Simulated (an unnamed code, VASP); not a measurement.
# AlRu: VASP beside the unnamed code

Wanted: the spread between two codes on one cell, functional and k mesh. The cell is taken from a series of runs on this material, whose earlier steps may have relaxed, scaled, displaced or heated it; both programs get it as it stands.

Calculated with the unnamed code; plane waves, with VASP 6.6.1 beside it; PBEsol.

## Step 1: The starting structure

The structure is tetragonal, space group P4/mmm (No. 123). The conventional cell has a = 2.986 Å, b = 2.986 Å, c = 2.946 Å, α = 90.00°, β = 90.00°, γ = 90.00°. Nearest to Al lie 8 Ru at 2.57 Å. Ru has 8 Al at 2.57 Å nearest. Farther neighbours are not listed.

Coordinates:

```xyz
2
Lattice="2.9858 0.0000 0.0000 0.0000 2.9858 0.0000 0.0000 0.0000 2.9462" Properties=species:S:1:pos:R:3 pbc="T T T"
Al    0.0000    0.0000    0.0000
Ru    1.4929    1.4929    1.4731
```

## Step 2: VASP: zone-centre phonons, PBEsol

Second derivatives magnify differences that forces hide, and they need a tight electronic threshold.

Lines of VASP's logs that name or quote its potential files are left out.

Input file INCAR:

```
SYSTEM = AlRu
PREC = Accurate
ENCUT = 500
EDIFF = 1E-08
NELM = 120
ISMEAR = 1
SIGMA = 0.2
LREAL = .FALSE.
ALGO = Normal
GGA = PS
NBANDS = 14
LASPH = .TRUE.
LORBIT = 11
LWAVE = .FALSE.
LCHARG = .FALSE.
ISIF = 2
IBRION = 8
GGA_COMPAT = .FALSE.
KPAR = 2
```

Input file POSCAR:

```
AlRu
1.0
    2.9857566181      0.0000000000      0.0000000000
    0.0000000000      2.9857566181      0.0000000000
    0.0000000000      0.0000000000      2.9462463837
Al Ru
1 1
Direct
    0.0000000000      0.0000000000      0.0000000000
    0.5000000000      0.5000000000      0.5000000000
```

Input file KPOINTS:

```
Automatic mesh
0
Gamma
16 16 16
0 0 0
```

The projector-augmented-wave data sets are Al and Ru_pv (PBE family, release 64).

On the command line:

```sh
mpirun -np 2 vasp_std
```

Numbers of over 12 decimals in the logs are rounded to 6 here.

Output:

```text
[banner, memory and clock lines left out]
running    2 mpi-ranks, on    1 nodes
 distrk:  each k-point on    1 cores,    2 groups
 distr:  one band on    1 cores,    1 groups

 POSCAR found type information on POSCAR AlRu
 POSCAR found :  2 types and       2 ions
|                                                                             |
|               ----> ADVICE to this user running VASP <----                  |
|                                                                             |
|     You enforced a specific xc type in the INCAR file but a different       |
|     [... a line on the potential file left out ...]
|     I HOPE YOU KNOW WHAT YOU ARE DOING!                                     |
|                                                                             |

 LDA part: xc-table for (Slater+PW92), standard interpolation
 POSCAR, INCAR and KPOINTS ok, starting setup
 FFT: planning ... GRIDC
 FFT: planning ... GRID_SOFT
 FFT: planning ... GRID
 WAVECAR not read
 entering main loop
       N       E                     dE             d eps       ncg     rms          rms(c)
DAV:   1     0.110853236712E+03    0.11085E+03   -0.92062E+03 11668   0.110E+03
DAV:   2    -0.144473205446E+02   -0.12530E+03   -0.11972E+03 12618   0.315E+02
DAV:   3    -0.162993425879E+02   -0.18520E+01   -0.18407E+01 13854   0.404E+01
DAV:   4    -0.163145171380E+02   -0.15175E-01   -0.15171E-01 14276   0.371E+00
DAV:   5    -0.163148085917E+02   -0.29145E-03   -0.29144E-03 14540   0.447E-01    0.137E+01
DAV:   6    -0.156134593012E+02    0.70135E+00   -0.30532E+00 11664   0.201E+01    0.244E+00
DAV:   7    -0.155348055017E+02    0.78654E-01   -0.23763E-01 12174   0.577E+00    0.218E+00
DAV:   8    -0.155158971762E+02    0.18908E-01   -0.21479E-02 14508   0.119E+00    0.214E-01
DAV:   9    -0.155156696306E+02    0.22755E-03   -0.71791E-04 13972   0.180E-01    0.143E-01
DAV:  10    -0.155156595931E+02    0.10037E-04   -0.36378E-05 14550   0.695E-02    0.168E-02
DAV:  11    -0.155156577127E+02    0.18805E-05   -0.45468E-06 14538   0.255E-02    0.668E-03
DAV:  12    -0.155156573051E+02    0.40757E-06   -0.95619E-08 14066   0.309E-03    0.274E-04
DAV:  13    -0.155156572841E+02    0.21015E-07   -0.25306E-09 10630   0.431E-04    0.199E-04
DAV:  14    -0.155156572793E+02    0.47532E-08   -0.28604E-10 10392   0.144E-04
   1 F= -.15515657E+02 E0= -.15515221E+02  d E =-.130793E-02
 Linear response reoptimize wavefunctions to high precision
DAV:   1    -0.155156572818E+02   -0.24738E-08   -0.11879E-10 10320   0.106E-04
DAV:   2    -0.155156572818E+02   -0.68212E-11   -0.23777E-11 10068   0.312E-05
 Linear response DOF=           4
 Linear response progress:
  Degree of freedom:   1/  4
       N       E                     dE             d eps       ncg     rms          rms(c)
RMM:   1    -0.680311878122E-02   -0.68031E-02    0.36075E-03 37881   0.113E+00
RMM:   2    -0.622191256141E-02    0.58121E-03   -0.43995E-04 30945   0.152E-01    0.620E-02
RMM:   3    -0.616886627651E-02    0.53046E-04   -0.17204E-04 30123   0.808E-02    0.294E-02
RMM:   4    -0.624026374194E-02   -0.71397E-04   -0.85467E-05 32141   0.538E-02    0.730E-03
RMM:   5    -0.624570668173E-02   -0.54429E-05   -0.26638E-06 30952   0.152E-02    0.188E-03
RMM:   6    -0.624889218832E-02   -0.31855E-05   -0.21972E-07 35125   0.404E-03    0.839E-04
RMM:   7    -0.624766284254E-02    0.12293E-05   -0.21877E-08 32860   0.114E-03    0.119E-04
RMM:   8    -0.624793928625E-02   -0.27644E-06   -0.58553E-09 34842   0.316E-04    0.775E-05
RMM:   9    -0.624803395471E-02   -0.94668E-07   -0.89935E-10 37009   0.100E-04    0.324E-05
RMM:  10    -0.624804100331E-02   -0.70486E-08   -0.99192E-10 36791   0.338E-05    0.255E-06
 first order change of Fermi-energy   0.14317E-03
 force on displaced ion       1 direction 1 :  -8.337   0.000   0.000
 Linear response progress:
  Degree of freedom:   2/  4
       N       E                     dE             d eps       ncg     rms          rms(c)
RMM:   1    -0.645440160687E-02   -0.64544E-02    0.33015E-03 21019   0.108E+00
RMM:   2    -0.597664987203E-02    0.47775E-03   -0.40675E-04 17097   0.146E-01    0.597E-02
RMM:   3    -0.593426020890E-02    0.42390E-04   -0.15013E-04 16723   0.758E-02    0.289E-02
RMM:   4    -0.600363005263E-02   -0.69370E-04   -0.77764E-05 17810   0.516E-02    0.702E-03
RMM:   5    -0.600933724370E-02   -0.57072E-05   -0.23072E-06 17177   0.142E-02    0.174E-03
RMM:   6    -0.601194692998E-02   -0.26097E-05   -0.16706E-07 19472   0.364E-03    0.769E-04
RMM:   7    -0.601091577288E-02    0.10312E-05   -0.15664E-08 18209   0.104E-03    0.109E-04
RMM:   8    -0.601115195758E-02   -0.23618E-06   -0.27293E-09 19306   0.288E-04    0.672E-05
RMM:   9    -0.601125047660E-02   -0.98519E-07   -0.98905E-10 20060   0.910E-05    0.286E-05
RMM:  10    -0.601125657223E-02   -0.60956E-08   -0.12246E-09 20569   0.317E-05    0.221E-06
 first order change of Fermi-energy  -0.22970E-03
 force on displaced ion       1 direction 3 :   0.000   0.000  -8.180
 Linear response progress:
  Degree of freedom:   3/  4
       N       E                     dE             d eps       ncg     rms          rms(c)
RMM:   1    -0.543682846812E+00   -0.54368E+00    0.37312E+00 21451   0.642E+01
RMM:   2    -0.651778162131E+00   -0.10810E+00   -0.11776E-01 30360   0.304E+00    0.163E-01
RMM:   3    -0.651838266902E+00   -0.60105E-04   -0.20873E-03 35474   0.357E-01    0.920E-02
RMM:   4    -0.651211021975E+00    0.62724E-03   -0.23594E-04 35712   0.147E-01    0.223E-02
RMM:   5    -0.651124528677E+00    0.86493E-04   -0.19611E-05 37777   0.374E-02    0.100E-02
RMM:   6    -0.651060418425E+00    0.64110E-04   -0.21062E-06 39025   0.117E-02    0.122E-03
RMM:   7    -0.651058179295E+00    0.22391E-05   -0.55355E-07 38850   0.285E-03    0.396E-04
RMM:   8    -0.651059199740E+00   -0.10204E-05   -0.18950E-07 39630   0.122E-03    0.135E-04
RMM:   9    -0.651060042344E+00   -0.84260E-06   -0.20827E-07 42900   0.527E-04    0.723E-05
RMM:  10    -0.651061377018E+00   -0.13347E-05   -0.10714E-07 40789   0.319E-04    0.187E-05
RMM:  11    -0.651061245162E+00    0.13186E-06   -0.77468E-08 41754   0.220E-04    0.684E-06
RMM:  12    -0.651061209042E+00    0.36120E-07   -0.52583E-08 41966   0.162E-04    0.939E-07
RMM:  13    -0.651061191320E+00    0.17722E-07   -0.42215E-08 45473   0.131E-04    0.765E-07
RMM:  14    -0.651061207576E+00   -0.16256E-07   -0.30677E-08 42169   0.116E-04    0.275E-07
RMM:  15    -0.651061210880E+00   -0.33037E-08   -0.26520E-08 38844   0.108E-04    0.286E-07
 first order change of Fermi-energy   0.80313E-03
 force on displaced ion       2 direction 1 :  -8.337   0.000   0.000
 Linear response progress:
  Degree of freedom:   4/  4
       N       E                     dE             d eps       ncg     rms          rms(c)
RMM:   1    -0.541757193273E+00   -0.54176E+00    0.36819E+00 11990   0.641E+01
RMM:   2    -0.649061137242E+00   -0.10730E+00   -0.11642E-01 16884   0.301E+00    0.160E-01
RMM:   3    -0.649066144649E+00   -0.50074E-05   -0.20934E-03 19647   0.354E-01    0.899E-02
RMM:   4    -0.648392294545E+00    0.67385E-03   -0.23192E-04 19724   0.145E-01    0.224E-02
RMM:   5    -0.648306040639E+00    0.86254E-04   -0.19069E-05 20756   0.367E-02    0.945E-03
RMM:   6    -0.648249434563E+00    0.56606E-04   -0.21618E-06 21526   0.114E-02    0.131E-03
RMM:   7    -0.648247551046E+00    0.18835E-05   -0.55312E-07 21389   0.268E-03    0.391E-04
RMM:   8    -0.648247665857E+00   -0.11481E-06   -0.51664E-07 21828   0.106E-03    0.194E-04
RMM:   9    -0.648248613401E+00   -0.94754E-06   -0.14566E-07 22472   0.554E-04    0.718E-05
RMM:  10    -0.648249879922E+00   -0.12665E-05    0.10118E-08 23161   0.320E-04    0.120E-05
RMM:  11    -0.648249782546E+00    0.97376E-07   -0.71008E-08 23647   0.200E-04    0.459E-06
RMM:  12    -0.648249757871E+00    0.24674E-07   -0.34713E-08 23443   0.156E-04    0.227E-06
RMM:  13    -0.648249733204E+00    0.24668E-07   -0.39509E-08 24341   0.129E-04    0.111E-06
RMM:  14    -0.648249741052E+00   -0.78481E-08   -0.38629E-08 22918   0.116E-04    0.693E-07
 first order change of Fermi-energy   0.21844E-02
 force on displaced ion       2 direction 3 :   0.000   0.000  -8.173
 Linear response finished
```

Parts of OUTCAR (step 2):

```text
ion  position               nearest neighbor table
   1  0.000  0.000  0.000-   2 2.57   2 2.57   2 2.57   2 2.57   2 2.57   2 2.57   2 2.57   2 2.57

  LATTYP: Found a simple tetragonal cell.
 ALAT       =     2.9857566181
 C/A-ratio  =     0.9867670948

 Subroutine GETGRP returns: Found 16 space group operations
 (whereof 16 operations were pure point group operations)

The static configuration has the point symmetry D_4h.

 Found    405 irreducible k-points:

   k-points           NKPTS =    405   k-points in BZ     NKDIM =    405   number of bands    NBANDS=     14

   dimension x,y,z NGX =    24 NGY =   24 NGZ =   24
   dimension x,y,z NGXF=    48 NGYF=   48 NGZF=   48

   ENCUT  =  500.0 eV  36.75 Ry    6.06 a.u.   5.44  5.44  5.37*2*pi/ulx,y,z

   NELECT =      17.0000    total number of electrons

 k-points in reciprocal lattice and weights: Automatic mesh
   0.00000000  0.00000000  0.00000000       0.000
   0.06250000  0.00000000  0.00000000       0.001
   0.12500000  0.00000000  0.00000000       0.001
   0.18750000  0.00000000  0.00000000       0.001
   0.25000000  0.00000000  0.00000000       0.001
   0.31250000  0.00000000  0.00000000       0.001
   0.37500000  0.00000000  0.00000000       0.001
   0.43750000  0.00000000  0.00000000       0.001
   0.50000000  0.00000000  0.00000000       0.000
[...]
0.50000000  0.43750000  0.50000000       0.001
   0.50000000  0.50000000  0.50000000       0.000

 average (electrostatic) potential at core
       1 -67.9811       2 -67.7565

  Total        0.0183974      0.0183974      0.4112976      0.0000000     -0.0000000      0.0000000
  in kB        1.1222478      1.1222478     25.0893221      0.0000000     -0.0000000      0.0000000
  external PRESSURE =       9.1112726 kB  Pullay stress =       0.0000000 kB

  energy-cutoff  :      500.00
  volume of cell :       26.27
      direct lattice vectors                 reciprocal lattice vectors
     2.985756618  0.000000000  0.000000000     0.334923481  0.000000000  0.000000000
     0.000000000  2.985756618  0.000000000     0.000000000  0.334923481  0.000000000
     0.000000000  0.000000000  2.946246384     0.000000000  0.000000000  0.339414927

 POSITION                                       TOTAL-FORCE (eV/Angst)
 -----------------------------------------------------------------------------------
      0.00000      0.00000      0.00000         0.000000      0.000000      0.000000
      1.49288      1.49288      1.47312         0.000000      0.000000      0.000000
 -----------------------------------------------------------------------------------
    total drift:                                0.000000     -0.000000     -0.000000

 Eigenvectors and eigenvalues of the dynamical matrix
 ----------------------------------------------------

   1 f  =    9.781630 THz    61.459795 2PiTHz  326.280060 cm-1    40.453553 meV
             X         Y         Z           dx          dy          dz
      0.000000  0.000000  0.000000     0.000000    0.888426   -0.000000
      1.492878  1.492878  1.473123     0.000000   -0.459020    0.000000

   2 f  =    9.781630 THz    61.459795 2PiTHz  326.280060 cm-1    40.453553 meV
             X         Y         Z           dx          dy          dz
      0.000000  0.000000  0.000000     0.888426    0.000000    0.000000
      1.492878  1.492878  1.473123    -0.459020    0.000000    0.000000

   3 f  =    9.687871 THz    60.870691 2PiTHz  323.152605 cm-1    40.065799 meV
             X         Y         Z           dx          dy          dz
      0.000000  0.000000  0.000000     0.000000   -0.000000   -0.888499
      1.492878  1.492878  1.473123     0.000000    0.000000    0.458879

   4 f/i=    0.000063 THz     0.000399 2PiTHz    0.002118 cm-1     0.000263 meV
             X         Y         Z           dx          dy          dz
      0.000000  0.000000  0.000000    -0.459020    0.000000    0.000000
      1.492878  1.492878  1.473123    -0.888426    0.000000    0.000000

   5 f/i=    0.000063 THz     0.000399 2PiTHz    0.002118 cm-1     0.000263 meV
             X         Y         Z           dx          dy          dz
      0.000000  0.000000  0.000000     0.000000    0.459020   -0.000000
      1.492878  1.492878  1.473123     0.000000    0.888426    0.000000

   6 f/i=    0.001609 THz     0.010107 2PiTHz    0.053655 cm-1     0.006652 meV
             X         Y         Z           dx          dy          dz
      0.000000  0.000000  0.000000     0.000000   -0.000000   -0.458879
      1.492878  1.492878  1.473123     0.000000    0.000000   -0.888499

 ELASTIC MODULI CONTR FROM IONIC RELAXATION (kBar)
 Direction    XX          YY          ZZ          XY          YZ          ZX
 --------------------------------------------------------------------------------
 XX           0.0000      0.0000      0.0000      0.0000      0.0000      0.0000
 YY           0.0000      0.0000      0.0000      0.0000      0.0000      0.0000
 ZZ           0.0000      0.0000      0.0000      0.0000      0.0000      0.0000
 XY           0.0000      0.0000      0.0000      0.0000      0.0000      0.0000
 YZ           0.0000      0.0000      0.0000      0.0000      0.0000      0.0000
 ZX           0.0000      0.0000      0.0000      0.0000      0.0000      0.0000
 --------------------------------------------------------------------------------
```

This run has no spin polarisation. Its electron count is odd, so without a moment it is a metal by construction.

(Part 1 of 2 ends here.)

[Lines on the potential files, build, host, timing and source positions are cut from VASP's logs without a mark.]

[Logs are printed without paths, hosts, clocks, repeated set-up lines and the standing remarks that a program may print on its own settings, such as how far it seeks lower states.]

[Hosts, paths, dates, database ids (printed as entryN), source tags and the programs' standing remarks are cut or masked in the printed files.]

[VASP runs that did not converge can be left out without a line of their own.]
